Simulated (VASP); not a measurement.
```yaml
crystal:
  lattice:
    - [0.00000, 3.35859, 3.35859]
    - [3.35859, 0.00000, 3.35859]
    - [3.35859, 3.35859, 0.00000]
  atoms:
    - { symbol: Sr, position: [0.00000, 0.00000, 0.00000] }
    - { symbol: Te, position: [0.50000, 0.50000, 0.50000] }
```

These are TPSS meta-GGA, VASP's PBE PAW potentials (set 64) (plane waves; VASP 6.6.1) values and carry that method's errors. Numerical set-up: 520 eV cut-off, 7×7×7 Γ-centred mesh, Gaussian smearing of 0.050 eV, potentials Sr_sv Te.

Question: Give the energy at these volumes per atom, relative to the lowest: 35.61, 36.75, 37.89, 39.02, 40.16 Å³.

Answer: 15.5, 3.7, 0.0, 3.3, 12.6 meV/atom. A third-order Birch-Murnaghan fit gives B0 = 32.8 GPa and B0′ = 4.2.

Measured: bulk modulus 39.5 GPa (computed value off by -17.1 %), a 6.659 Å (computed value off by +0.9 %), as given by S. C. Rakesh Roshan et al., ACS Applied Energy Materials (2021), arXiv:2110.13857. The calculation is for a static lattice, while the measured bulk modulus, a hold thermal and zero-point effects. These soften and expand the crystal, so they don't explain why the computed lattice is softer and larger than measured; they hide part of the miss.

The compound is SrTe in the rock salt structure. It was relaxed first.
